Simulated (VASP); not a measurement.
# V6CoNi (Pm-3) in VASP: single point with PBEsol

Aim: the single point of V6CoNi with PBEsol.

Program: VASP 6.6.1. These are calculated values, not measurements. Logs are shortened: lines on timing, memory, paths and dates and some standing lists are left out, and cuts for length are marked.

## Step 1: The cell of the first run

The structure is cubic, space group Pm-3 (No. 200). The conventional cell has a = 4.629 Å, b = 4.629 Å, c = 4.629 Å, α = 90.00°, β = 90.00°, γ = 90.00°. V (site symmetry mm2) has 10 V at 2.31 to 2.83 Å and 2 Co at 2.59 Å and 2 Ni at 2.59 Å within 3.1 Å. Co (site symmetry m-3) has 12 V at 2.59 Å within 3.4 Å. Within 3.4 Å of Ni (site symmetry m-3) lie 12 V at 2.59 Å.

## Step 2: Single point, PBEsol, collinear spin, ferromagnetic start

The input, INCAR:

```
PREC = Accurate ; ENCUT = 520
EDIFF = 1E-6 ; ISMEAR = -1
SIGMA = 0.1 ; LREAL = F
LASPH = T ; NELM = 150
ALGO = Normal ; ISIF = 2
LWAVE = F ; LCHARG = F
ISPIN = 2 ; MAGMOM = 1 1 1 1 1 1 1.8 1
LORBIT = 11 ; LMAXMIX = 4
GGA = PS ; NBANDS = 62
```

The input, KPOINTS:

```
regular mesh
0
Gamma
  5 5 5
```

The input, POSCAR:

```
V6CoNi
1.0
    4.6292850000      0.0000000000      0.0000000000
    0.0000000000      4.6292850000      0.0000000000
    0.0000000000      0.0000000000      4.6292850000
V Co Ni
6 1 1
Direct
    0.0000000000      0.5000000000      0.7493290000
    0.5000000000      0.2506710000      0.0000000000
    0.7493290000      0.0000000000      0.5000000000
    0.0000000000      0.5000000000      0.2506710000
    0.5000000000      0.7493290000      0.0000000000
    0.2506710000      0.0000000000      0.5000000000
    0.5000000000      0.5000000000      0.5000000000
    0.0000000000      0.0000000000      0.0000000000
```

Potentials or basis: VASP PAW PBE potentials, release 64 (V_sv, Co, Ni).

Started as:

```
$ cat potpaw_PBE.64/V_sv/POTCAR potpaw_PBE.64/Co/POTCAR potpaw_PBE.64/Ni/POTCAR > POTCAR
$ mpirun -np 1 vasp_std > vasp.out
```

OUTCAR:

```text
PREC = Accurate
   ENCUT = 520
   EDIFF = 1E-6
   ISMEAR = -1
   LREAL = F
   LASPH = T
   NELM = 150
   ISIF = 2
   ISPIN = 2
   LORBIT = 11
   GGA = PS

 ion  position               nearest neighbor table
   1  0.000  0.500  0.749-   4 2.31   4 2.32   7 2.59   7 2.59   8 2.59   8 2.59   3 2.83   6 2.83
                             3 2.83   6 2.83   5 2.83   2 2.83   5 2.83   2 2.83
   2  0.500  0.251  0.000-   5 2.31   5 2.32   7 2.59   7 2.59   8 2.59   8 2.59   6 2.83   3 2.83
                             6 2.83   3 2.83   4 2.83   1 2.83   4 2.83   1 2.83
   3  0.749  0.000  0.500-   6 2.31   6 2.32   7 2.59   7 2.59   8 2.59   8 2.59   2 2.83   4 2.83
                             2 2.83   5 2.83   5 2.83   1 2.83   4 2.83   1 2.83
   4  0.000  0.500  0.251-   1 2.31   1 2.32   7 2.59   7 2.59   8 2.59   8 2.59   3 2.83   6 2.83
                             6 2.83   3 2.83   2 2.83   2 2.83   5 2.83   5 2.83
   5  0.500  0.749  0.000-   2 2.31   2 2.32   7 2.59   7 2.59   8 2.59   8 2.59   3 2.83   6 2.83
                             3 2.83   6 2.83   4 2.83   1 2.83   4 2.83   1 2.83
   6  0.251  0.000  0.500-   3 2.31   3 2.32   7 2.59   7 2.59   8 2.59   8 2.59   1 2.83   2 2.83
                             5 2.83   4 2.83   1 2.83   4 2.83   5 2.83   2 2.83
   7  0.500  0.500  0.500-   1 2.59   2 2.59   3 2.59   4 2.59   5 2.59   6 2.59   2 2.59   5 2.59
                             3 2.59   6 2.59   1 2.59   4 2.59
   8  0.000  0.000  0.000-   1 2.59   2 2.59   3 2.59   4 2.59   5 2.59   6 2.59   3 2.59   6 2.59
                             1 2.59   4 2.59   2 2.59   5 2.59

  LATTYP: Found a simple cubic cell.
 ALAT       =     4.6292850000

  Lattice vectors:

 A1 = (   4.6292850000,   0.0000000000,   0.0000000000)
 A2 = (   0.0000000000,   4.6292850000,   0.0000000000)
 A3 = (   0.0000000000,   0.0000000000,   4.6292850000)

Analysis of symmetry for initial positions (statically):
=====================================================================
 Subroutine PRICEL returns:
 Original cell was already a primitive cell.

 Routine SETGRP: Setting up the symmetry group for a
 simple cubic supercell.

 Subroutine GETGRP returns: Found 24 space group operations
 (whereof 24 operations were pure point group operations)
 out of a pool of 48 trial point group operations.

The static configuration has the point symmetry T_h .

Analysis of symmetry for dynamics (positions and initial velocities):
=====================================================================
 Subroutine PRICEL returns:
 Original cell was already a primitive cell.

 Routine SETGRP: Setting up the symmetry group for a
 simple cubic supercell.

 Subroutine GETGRP returns: Found 24 space group operations
 (whereof 24 operations were pure point group operations)
 out of a pool of 48 trial point group operations.

The dynamic configuration has the point symmetry T_h .

Analysis of structural, dynamic, and magnetic symmetry:
=====================================================================
 Subroutine PRICEL returns:
 Original cell was already a primitive cell.

 Routine SETGRP: Setting up the symmetry group for a
 simple cubic supercell.

 Subroutine GETGRP returns: Found 24 space group operations
 (whereof 24 operations were pure point group operations)
 out of a pool of 48 trial point group operations.

The overall configuration has the point symmetry T_h .

 Subroutine INISYM returns: Found 24 space group operations
 (whereof 24 operations are pure point group operations),
 and found     1 'primitive' translations

----------------------------------------------------------------------------------------

                                     Primitive cell

  volume of cell :      99.2069

  direct lattice vectors                    reciprocal lattice vectors
     4.629285000  0.000000000  0.000000000     0.216016080  0.000000000  0.000000000
     0.000000000  4.629285000  0.000000000     0.000000000  0.216016080  0.000000000
     0.000000000  0.000000000  4.629285000     0.000000000  0.000000000  0.216016080

  length of vectors
     4.629285000  4.629285000  4.629285000     0.216016080  0.216016080  0.216016080

  position of ions in fractional coordinates (direct lattice)
[... 58 lines left out ...]
  0.400000  0.400000  0.400000      8.000000
   k-points           NKPTS =     11   k-points in BZ     NKDIM =     11   number of bands    NBANDS=     62
   number of dos      NEDOS =    301   number of ions     NIONS =      8
   total plane-waves  NPLWV =  46656
   dimension x,y,z NGX =    36 NGY =   36 NGZ =   36
   dimension x,y,z NGXF=    72 NGYF=   72 NGZF=   72
   ions per type =               6   1   1
   NGX,Y,Z   is equivalent  to a cutoff of  12.93, 12.93, 12.93 a.u.
   NGXF,Y,Z  is equivalent  to a cutoff of  25.86, 25.86, 25.86 a.u.
 SYSTEM =  unknown system
   PREC   = accura    normal or accurate (medium, high low for compatibility)
   ISTART =      0    job   : 0-new  1-cont  2-samecut
   ICHARG =      2    charge: 1-file 2-atom 10-const
   ISPIN  =      2    spin polarized calculation?
   LNONCOLLINEAR =      F non collinear calculations
   LSORBIT =      F    spin-orbit coupling
   LASPH  =      T    aspherical Exc in radial PAW
   ENCUT  =  520.0 eV  38.22 Ry    6.18 a.u.   8.61  8.61  8.61*2*pi/ulx,y,z
   NELM   =    150;   NELMIN=  2; NELMDL= -5     # of ELM steps
   EDIFF  = 0.1E-05   stopping-criterion for ELM
   LREAL  =      F    real-space projection
[... 7 lines left out ...]
   TEBEG  =    0.0;   TEEND  =   0.0 temperature during run
   PSTRESS=    0.0 pullay stress
   NELECT =      97.0000    total number of electrons
   NUPDOWN=      -1.0000    fix difference up-down
   EMIN   =  10.00;   EMAX   =-10.00  energy-range for DOS
   EFERMI =   0.00;   METHOD = LEGACY
   ISMEAR =    -1;   SIGMA  =   0.10  broadening in eV -4-tet -1-fermi 0-gaus
   EFERMI_NEDOS =   21; number of points for ismear=-14 and -15
   IALGO  =     38    algorithm
   IMIX   =      4    mixing-type and parameters
     AMIX     =   0.40;   BMIX     =  1.00
     AMIX_MAG =   1.60;   BMIX_MAG =  1.00
  volume/ion in A,a.u.               =      12.40        83.69
  Fermi-wavevector in a.u.,A,eV,Ry     =   1.624868  3.070556 35.922059  2.640197
  Thomas-Fermi vector in A             =   2.718085
   LORBIT       =     11    0 simple, 1 ext, 2 COOP (PROOUT), +10 PAW based schemes
   GGA     = PS    functional components
   LHFCALC =     F    Hartree Fock is set to
   AEXX    =    0.0000 exact exchange contribution
   IVDW    =     0    specifies the selected vdW correction
   LEPSILON=     F    determine dielectric tensor
   LRPA    =     F    only Hartree local field effects (RPA)
 spin polarized calculation
  energy-cutoff  :      520.00
  volume of cell :       99.21
 maximum number of plane-waves:      2721
 NGX is ok and might be reduce to    36
   NGX = 17   NGY = 17   NGZ = 17

 number of electron      97.0000012 magnetization      -0.0003142

 number of electron      97.0000012 magnetization       0.0000312

 Free energy of the ion-electron system (eV)
  ---------------------------------------------------
  ext. energy  EPLUGINS =         0.00000000
  ---------------------------------------------------
  free energy    TOTEN  =       -73.31062224 eV

  energy without entropy =      -73.01784726  energy(sigma->0) =      -73.16423475

 E-fermi :  10.2342     XC(G=0): -13.3407

 val. band max:       10.1972503310   @ k =   0.4000   0.4000   0.2000
 cond. band min:      10.2853201041   @ k =   0.4000   0.2000   0.2000
 fundamental gap:      0.0880697731
 Fermi energy:        10.2341936665

 spin component 1

 k-point     1 :       0.0000    0.0000    0.0000
  band No.  band energies     occupation
      1     -53.6509      1.00000
      2     -53.5573      1.00000
      3     -53.5573      1.00000
      4     -53.3071      1.00000
      5     -53.3071      1.00000
      6     -53.3071      1.00000
[... 682 lines left out ...]
     59      12.2067      0.00000
     60      12.3312      0.00000
 Fermi energy:        10.2341936665

 spin component 2

 k-point     1 :       0.0000    0.0000    0.0000
  band No.  band energies     occupation
      1     -53.6507      1.00000
      2     -53.5571      1.00000
      3     -53.5571      1.00000
      4     -53.3070      1.00000
      5     -53.3070      1.00000
      6     -53.3070      1.00000
[... 682 lines left out ...]
     59      12.2068      0.00000
     60      12.3313      0.00000
 [bands above 60 left out]

------------------------ aborting loop because EDIFF is reached ----------------------------------------

  FORCE on cell =-STRESS in cart. coord.  units (eV):
  Direction    XX          YY          ZZ          XY          YZ          ZX
  --------------------------------------------------------------------------------------
  -------------------------------------------------------------------------------------
  Total       -2.2812413     -2.2812413     -2.2812413      0.0000000      0.0000000      0.0000000
  in kB      -36.8417338    -36.8417338    -36.8417338      0.0000000      0.0000000      0.0000000
  external PRESSURE =     -36.8417338 kB  Pullay stress =       0.0000000 kB

 VOLUME and BASIS-vectors are now :
 -----------------------------------------------------------------------------
  energy-cutoff  :      520.00
  volume of cell :       99.21
      direct lattice vectors                 reciprocal lattice vectors
     4.629285000  0.000000000  0.000000000     0.216016080  0.000000000  0.000000000
     0.000000000  4.629285000  0.000000000     0.000000000  0.216016080  0.000000000
     0.000000000  0.000000000  4.629285000     0.000000000  0.000000000  0.216016080

 POSITION                                       TOTAL-FORCE (eV/Angst)
 -----------------------------------------------------------------------------------
      0.00000      2.31464      3.46886        -0.000000     -0.000000     -0.078677
      2.31464      1.16043      0.00000        -0.000000      0.078677      0.000000
      3.46886      0.00000      2.31464        -0.078677      0.000000      0.000000
      0.00000      2.31464      1.16043        -0.000000      0.000000      0.078677
      2.31464      3.46886      0.00000        -0.000000     -0.078677      0.000000
      1.16043      0.00000      2.31464         0.078677     -0.000000      0.000000
      2.31464      2.31464      2.31464        -0.000000      0.000000      0.000000
      0.00000      0.00000      0.00000        -0.000000      0.000000      0.000000
 -----------------------------------------------------------------------------------
    total drift:                                0.000000      0.000000      0.000000

  FREE ENERGIE OF THE ION-ELECTRON SYSTEM (eV)
  ---------------------------------------------------
  free  energy   TOTEN  =       -73.3106222411 eV

  energy  without entropy=      -73.0178472639  energy(sigma->0) =      -73.16423475

 total charge

# of ion       s       p       d       tot
------------------------------------------
    1        2.346   6.243   3.112  11.702
    2        2.346   6.243   3.112  11.702
    3        2.346   6.243   3.112  11.702
    4        2.346   6.243   3.112  11.702
    5        2.346   6.243   3.112  11.702
    6        2.346   6.243   3.112  11.702
    7        0.550   0.597   7.260   8.407
    8        0.591   0.645   8.244   9.480
--------------------------------------------------
tot         15.220  38.700  34.179  88.099

 magnetization (x)

# of ion       s       p       d       tot
------------------------------------------
    1        0.000   0.000   0.000   0.000
    2        0.000   0.000   0.000   0.000
    3        0.000   0.000   0.000   0.000
    4        0.000   0.000   0.000   0.000
    5        0.000   0.000   0.000   0.000
    6        0.000   0.000   0.000   0.000
    7       -0.000  -0.000  -0.001  -0.001
    8       -0.000   0.000  -0.000  -0.000
--------------------------------------------------
tot          0.000   0.000  -0.000  -0.000
```

Run time: 2.4 min. Hardware: 1 thread of Intel Xeon Platinum 8488C (Sapphire Rapids), shared host; peak memory 0.29 GiB.

What came out:

```yaml
Free_energy: -73.3106 eV
Pressure: -3.7 GPa
Largest_force: 0.079 eV/Å
Net_moment: 0.00 μB per cell
Valence_electrons_inside_the_program's_atomic_spheres: V 11.70; Co 8.41; Ni 9.48
```

Forces on the atoms (eV/Å):
```
V    0.000  0.000 -0.079
V    0.000  0.079  0.000
V   -0.079  0.000  0.000
V    0.000  0.000  0.079
V    0.000 -0.079  0.000
V    0.079  0.000  0.000
Co   0.000  0.000  0.000
Ni   0.000  0.000  0.000
```

Caveat: the cell stands under tension; the PAW data sets were made with another functional, which shifts forces and pressure a little.
